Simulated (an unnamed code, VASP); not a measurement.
**NaF (Villiaumite): VASP beside the unnamed code**

Aim: how closely do two programs agree when they are given the same cell, functional and k mesh? The structure shown is the end of the unnamed-code relaxation below.

Program: the unnamed code. Level of theory: plane waves, with VASP 6.6.1 beside it; HSE06. Results are calculated unless marked as measured.

**1. Starting point**

The structure is cubic, space group Fm-3m (No. 225). The conventional cell has a = 4.638 Å, b = 4.638 Å, c = 4.638 Å, α = 90.00°, β = 90.00°, γ = 90.00°. Na has 6 F at 2.32 Å nearest. Nearest to F lie 6 Na at 2.32 Å. Farther neighbours and most contacts between anions are not listed.

**2. The unnamed code: relaxation, HSE06**

The unnamed code runs on its default PAW (the set named soft_2) files.

This run makes the geometry at which the two programs are then compared.

The input, input.yaml:

```yaml
crystal:
  lattice:
    - [0.0, 2.317, 2.317]
    - [2.317, 0.0, 2.317]
    - [2.317, 2.317, 0.0]
  atoms:
    - { symbol: Na, position: [0.0, 0.0, 0.0] }
    - { symbol: F, position: [0.5, 0.5, 0.5] }
kpoints:
  mp_grid: { grid: [6, 6, 6] }
hamiltonian:
  xc: hse06
scf:
  occupations: { method: gaussian, width: 0.02 }
output:
  forces: true
  stress: true
  eigenvalues: true
relax:
  adjacent_minimum: "off"
  f_tol: 0.005
  max_steps: 15
  cell: { stress_tol: 0.03 }
```

On the command line:

```console
dft run input.yaml --threads 4 --pin off --max-ram 8192MiB --backend cpu --events-out ev --progress --plain --runs-dir out
```

Numbers of over 12 decimals in the logs are rounded to 6 here.

The log of the run:

```text
Engine: dft, aarch64-unknown-linux-gnu
Pseudopotentials: kind: paw
Pseudopotential: Na, paw, valence charge 9, recommended cutoff 420 eV (normal), Na.paw
Pseudopotential: F, paw, valence charge 7, recommended cutoff 420 eV (normal), F.paw
Functional definition: HSE06
  parameter a = 0.25
  parameter omega = 0.11/bohr
  exchange = pbe_x - a*pbe_x_sr(omega) + a*exact_x_sr(omega)
  correlation = pbe_c
Crystal: 2 atoms, lattice volume = 24.878 Å³
Basis set: ecut = 420 eV, 531 PW (Γ), exchange–correlation on 48×48×48 points (8 copies of the dense FFT grid, shifted against one another)
Bands: 12, of which v1, the nominal top of the filled ones, is band 8 counted from 1 (7 counted from 0)
Symmetry: 48 space group operations
Space group: Fm-3m (ITA 225), of the structure as read, at distance tolerance 2.9e-5 Å
k-points: 16 of 216
Non-local potential: Na, projectors of the file, l = 0: 3, l = 1: 2, l = 2: 1
Non-local potential: F, projectors of the file, l = 0: 2, l = 1: 2, l = 2: 1
PAW form: soft (Blöchl's): semilocal exchange-correlation on the pseudo side does not see the compensation charge
PAW frozen core: Na, regenerated for the run's functional, and the local potential with it (the file was generated under x = pbe(κ = 0.804, μ = 0.219515), c = pbe(β = 0.066725))
PAW frozen core: F, regenerated for the run's functional, and the local potential with it (the file was generated under x = pbe(κ = 0.804, μ = 0.219515), c = pbe(β = 0.066725))
PAW one-centre angular grid: Na, 110 points (default); XC on 96 Gauss nodes
PAW one-centre angular grid: F, 110 points (default); XC on 64 Gauss nodes
Initial density: superposition of atomic densities (neutral atoms: chi_scale 0, normalization atom), corrected by the library's trained network
Initial wavefunctions: pseudopotential atomic-orbital guess
Functional: x = pbe(κ = 0.804, μ = 0.219515), c = pbe(β = 0.066725), warm-up for x = pbe(κ = 0.804, μ = 0.219515) + 0.25 (exact − pbe) at short range (hse, ω = 0.207870 Å⁻¹), c = pbe(β = 0.066725); HSE06 as pw.x's `hse` composes it (authors' and Libxc's form: `xc: wpbeh`)
SCF iter   1: F=—  HF=-2297.423763 eV  |F-HF|=—  |Δ(HF+E_count)|=         —  Δρ=5.12e-4  dr2=2.13e-5  ethr=1.77e-3  ⟨swp⟩=2.1  Hψ=1244  notcnv=0
preconditioner: auto → none  [insulator: Δε(μ)=6.307 eV  Ē_g=26.418 eV  σ=0.020 eV  W_gap=1.00  n_scr=8 (ndim 8)  ℏωp=27.9 eV  f_vac=0.108  D(μ)=0.00/eV (n_scr^D=0)]
SCF iter   2: F=-2297.423891 eV  HF=-2297.423860 eV  |F-HF|=3.11e-5  |Δ(HF+E_count)|=   9.70e-5  Δρ=2.27e-4  dr2=5.89e-6  ethr=1.33e-7  ⟨swp⟩=3.4  Hψ=483  notcnv=0  defer=3
SCF 1 stopped early in 2 iterations: F = -2297.423891 eV  dr2 = 5.89e-6
  greatest PAW one-centre occupation: 0.999 electrons in one spin orbital (limit 2), on the Na atom at site 0 (counted from 0), in its partial waves of l = 0
Initial density: handed on by an earlier stage of this run
Initial wavefunctions: those handed on with the density
Functional: x = pbe(κ = 0.804, μ = 0.219515) + 0.25 (exact − pbe) at short range (hse, ω = 0.207870 Å⁻¹), c = pbe(β = 0.066725); HSE06 as pw.x's `hse` composes it (authors' and Libxc's form: `xc: wpbeh`)
Exchange kernel: α = 0.2500, screened, ω = 0.2079 Å⁻¹, Wigner–Seitz truncation, v(0) = 1043.4772 eV·Å³, q-mesh 6×6×6, nearest image of the exchange supercell L = 19.66 Å, pair-density grid 15×15×15, without the augmentation charges, whose exchange is taken in its separable form by FFT convolution over the k-point mesh (sized by the pseudopotential files, 18×18×18 at the most), smooth part of the exact exchange by density-matrix convolution
Frozen-core exchange: fock
SCF iter   1: F=—  HF=-2297.440291 eV  |F-HF|=—  |Δ(HF+E_count)|=         —  Δρ=9.21e-3  dr2=1.92e-2  ethr=3.68e-7  ⟨swp⟩=5.4  Hψ=867  notcnv=0
preconditioner: auto → none  [insulator: Δε(μ)=8.578 eV  Ē_g=29.690 eV  σ=0.020 eV  W_gap=1.00  n_scr=8 (ndim 8)  ℏωp=27.9 eV  f_vac=0.108  D(μ)=0.00/eV (n_scr^D=0)]
SCF iter   2: F=—  HF=-2297.433885 eV  |F-HF|=—  |Δ(HF+E_count)|=   6.41e-3  Δρ=5.25e-3  dr2=2.19e-3  ethr=3.68e-7  ⟨swp⟩=4.5  Hψ=696  notcnv=0
SCF iter   3: F=—  HF=-2297.436195 eV  |F-HF|=—  |Δ(HF+E_count)|=   2.31e-3  Δρ=1.94e-3  dr2=7.12e-4  ethr=3.68e-7  ⟨swp⟩=4.0  Hψ=557  notcnv=0
SCF iter   4: F=—  HF=-2297.435966 eV  |F-HF|=—  |Δ(HF+E_count)|=   2.29e-4  Δρ=6.04e-4  dr2=6.86e-5  ethr=3.68e-7  ⟨swp⟩=3.0  Hψ=453  notcnv=0
SCF iter   5: F=—  HF=-2297.436024 eV  |F-HF|=—  |Δ(HF+E_count)|=   5.77e-5  Δρ=3.28e-4  dr2=2.09e-5  ethr=3.44e-7  ⟨swp⟩=3.0  Hψ=376  notcnv=0
iter 6 solved again at ethr=1.40e-9 eV; its pass at ethr=1.15e-7 eV (dr2=2.23e-7 eV) is discarded
SCF iter   6: F=-2297.436019 eV  HF=-2297.436018 eV  |F-HF|=4.88e-7  |Δ(HF+E_count)|=   5.87e-6  Δρ=4.26e-5  dr2=2.28e-7  ethr=1.40e-9  ⟨swp⟩=2.4  Hψ=699  notcnv=0
[...]
Frozen-core exchange: fock
SCF iter   1: F=—  HF=-2297.436018 eV  |F-HF|=—  |Δ(HF+E_count)|=         —  Δρ=3.54e-5  dr2=1.42e-7  ethr=3.55e-8  ⟨swp⟩=3.2  Hψ=445  notcnv=0
preconditioner: auto → none  [insulator: Δε(μ)=8.465 eV  Ē_g=29.565 eV  σ=0.020 eV  W_gap=1.00  n_scr=8 (ndim 8)  ℏωp=27.8 eV  f_vac=0.146  D(μ)=0.00/eV (n_scr^D=0)]
[...]
hybrid outer 3: dexx = +3.894e-12 eV, tail = 3.61e-12 eV, Δε = 4.53e-6 eV (about 1.02e-6 eV left of the loop's levels), ΔF = 6.31e-30 eV/Å (tail inf)
relax step   3: F+E_penalty+E_count = -2297.43601752 eV  Δ(F+E_penalty+E_count) = +4.458e-5 eV  max|allowed force component| = 4.207e-30 eV/Å  Δτ_max = 0.0000 Å  P = -0.000 GPa  Ω = 24.942 Å³  energy of the carried Pulay correction = -8.927e-5 eV  (13 SCF iters, accepted)
Exchange kernel: α = 0.2500, screened, ω = 0.2079 Å⁻¹, Wigner–Seitz truncation, v(0) = 1043.5073 eV·Å³, q-mesh 6×6×6, nearest image of the exchange supercell L = 19.68 Å, pair-density grid 15×15×15, without the augmentation charges, whose exchange is taken in its separable form by FFT convolution over the k-point mesh (sized by the pseudopotential files, 18×18×18 at the most), smooth part of the exact exchange by density-matrix convolution
Frozen-core exchange: fock
iter 1 solved again at ethr=1.00e-12 eV; its pass at ethr=1.00e-1 eV (dr2=7.32e-13 eV) is discarded
SCF iter   1: F=—  HF=-2297.436018 eV  |F-HF|=—  |Δ(HF+E_count)|=         —  Δρ=1.32e-7  dr2=8.54e-13  ethr=1.00e-12  ⟨swp⟩=14.9  Hψ=1355  notcnv=2
preconditioner: auto → none  [insulator: Δε(μ)=9.017 eV  Ē_g=29.865 eV  σ=0.020 eV  W_gap=1.00  n_scr=8 (ndim 8)  ℏωp=27.8 eV  f_vac=0.146  D(μ)=0.00/eV (n_scr^D=0)]
SCF iter   2: F=-2297.436018 eV  HF=-2297.436018 eV  |F-HF|=0.00e0  |Δ(HF+E_count)|=  4.55e-13  Δρ=6.67e-8  dr2=2.44e-13  ethr=1.00e-12  ⟨swp⟩=2.0  Hψ=320  notcnv=0
SCF 11 converged in 2 iterations: F = -2297.436018 eV  dr2 = 2.44e-13
hybrid outer 1: dexx = +1.137e-13 eV, tail = 3.98e-13 eV
Exchange kernel: α = 0.2500, screened, ω = 0.2079 Å⁻¹, Wigner–Seitz truncation, v(0) = 1043.5073 eV·Å³, q-mesh 6×6×6, nearest image of the exchange supercell L = 19.68 Å, pair-density grid 15×15×15, without the augmentation charges, whose exchange is taken in its separable form by FFT convolution over the k-point mesh (sized by the pseudopotential files, 18×18×18 at the most), smooth part of the exact exchange by density-matrix convolution
Frozen-core exchange: fock
SCF iter   1: F=—  HF=-2297.436018 eV  |F-HF|=—  |Δ(HF+E_count)|=         —  Δρ=6.24e-8  dr2=1.75e-13  ethr=1.00e-12  ⟨swp⟩=10.2  Hψ=754  notcnv=0
preconditioner: auto → none  [insulator: Δε(μ)=8.464 eV  Ē_g=29.565 eV  σ=0.020 eV  W_gap=1.00  n_scr=8 (ndim 8)  ℏωp=27.8 eV  f_vac=0.146  D(μ)=0.00/eV (n_scr^D=0)]
SCF iter   2: F=-2297.436018 eV  HF=-2297.436018 eV  |F-HF|=4.55e-13  |Δ(HF+E_count)|=    0.00e0  Δρ=3.24e-8  dr2=4.00e-14  ethr=1.00e-12  ⟨swp⟩=2.0  Hψ=320  notcnv=0
SCF 12 converged in 2 iterations: F = -2297.436018 eV  dr2 = 4.00e-14
  Residual-converged pass: ⟨swp⟩=2.4  Hψ=327  notcnv=0  max |occ|·‖R‖ = 9.8e-9 eV (tolerance 1.0e-8 eV)  dr2=3.93e-14  dr2_onsite=4.34e-15  max |Δocc| = 0.0e0
hybrid outer 2: dexx = -2.842e-14 eV, tail = 8.94e-14 eV, Δε = 2.05e-7 eV (about 2.05e-7 eV left of the loop's levels)
relax step   4: F+E_penalty+E_count = -2297.43601752 eV  Δ(F+E_penalty+E_count) = -9.095e-13 eV  max|allowed force component| = 1.164e-29 eV/Å  Δτ_max = 0.0000 Å  P = +0.009 GPa  Ω = 24.942 Å³  stress off target by 8.60e-3 GPa  SCF on the basis re-selected at this cell (its energy is not comparable with the rows above)  (4 SCF iters)
basis re-selected at this cell: Δ(F+E_penalty+E_count) = -9.095e-13 eV, ΔP = +0.009 GPa vs the last step (what re-selecting the basis moved, of the pressure what is left beyond the Pulay correction that the steps carried, after the strain that the cell walked since its last selection, with what the two solves' SCF thresholds leave and, on support functions, any second-order correction that the steps lacked; it is no  [...]
hybrid SCF converged: 2 outer / 4 inner (+0 warm-up), last move |dexx| = 2.84e-14 eV, tail = 8.94e-14 eV
Stability not checked: this state was not tested for a lower state beside it, because the functional holds exact exchange (a hybrid, or Hartree-Fock), whose exchange loop this test does not read (fock_operator; see scf.lower_state_search)
Free energy (F): -2297.436018 eV
Frozen-core exchange: fock
Harris-Foulkes:  -2297.436018 eV  (|F-HF|=4.55e-13)
Internal energy: -2297.436018 eV  (E = F + TS)
E sigma→0 (E₀):  -2297.436018 eV
Fermi energy:    3.547434 eV
--- Per-component energies (eV) ---
  E_band       = -278.290322
  E_kinetic    = 331.543190
  E_local      = -1697.925508  (includes V_loc(G=0)·N_el)
  E_nonlocal   = 187.489775
  E_hartree    = 604.165490
  E_xc         = -96.424934
  E_vxc        = -122.619234  (∫ρ·V_xc dr)
  E_exx        = -69.874709  (= α·E_x^exact, valence–valence)
  E_paw        = -417.938720  (= ΣΔE_a)
  E_vpaw       = -45.362110  (= ΣTr[D̂ρ^β])
  E_aug_tail   = 0.002003  (compensation charges beyond the density's cutoff)
  E_ewald      = -1138.408497
  E_core_change = -0.064110  (= ΣΔE_core)
  E_smearing   = -0.000000  (= −TS)
  E_closure    = 0.000000  (closes the sum)
  Σ components = -2297.436018   (vs F -2297.436018, Δ=-4.55e-13)
--- Forces (eV/Å), atoms counted from 1 ---
  atom   1  Na     0.00000000    -0.00000000     0.00000000
  atom   2  F      0.00000000    -0.00000000    -0.00000000
  max |Σ_I F_I| component: 2.72e-29 eV/Å
--- Stress (GPa, compression-positive) ---
        0.008597      -0.000000      -0.000000
       -0.000000       0.008597      -0.000000
       -0.000000       0.000000       0.008597
  P = ⅓ Tr σ = 0.0086 GPa (0.086 kbar)
--- Band table (eV; the first three rows and the last of 16) ---
  k-point 0: bands = [... 4 lower, -20.9886, -0.6848, -0.6848, -0.6848, 7.7796, 20.5978, 20.5978, 20.5978]
  k-point 1: bands = [... 4 lower, -20.7250, -1.1570, -0.7525, -0.7525, 8.7104, 18.0707, 21.0255, 21.0255]
  k-point 2: bands = [... 4 lower, -20.4118, -1.9482, -0.8860, -0.8860, 10.7445, 15.5897, 21.7076, 21.7076]
  k-point 15: bands = [... 4 lower, -20.6670, -1.7977, -1.3569, -1.2341, 14.7904, 14.8055, 16.3298, 19.5347]
--- Relaxed structure (3 steps of the walk, 3 accepted, 1 SCFs on fresh bases) ---
  F+E_penalty+E_count = -2297.43601752 eV   max|allowed force component| = 1.164e-29 eV/Å   (the final SCF, on the basis selected at the relaxed cell)
  cell:  # Å, volume = 24.9416 Å³
    - [0, 2.318986, 2.318986]
    - [2.318986, 0, 2.318986]
    - [2.318986, 2.318986, 0]
  atoms:
    - { symbol: Na, position: [0, 0, 0] }
    - { symbol: F, position: [0.5, 0.5, 0.5] }
```

Wall time 19 s (4 threads of Arm Neoverse N1, shared host); peak memory 0.72 GiB.

(Continued in part 2 of 2.)

[Lines on the potential files, build, host, timing and source positions are cut from VASP's logs without a mark.]

[Logs are printed without paths, hosts, clocks, repeated set-up lines and the standing remarks that a program may print on its own settings, such as how far it seeks lower states.]

[Hosts, paths, dates, database ids (printed as entryN), source tags and the programs' standing remarks are cut or masked in the printed files.]

[VASP runs that did not converge can be left out without a line of their own.]
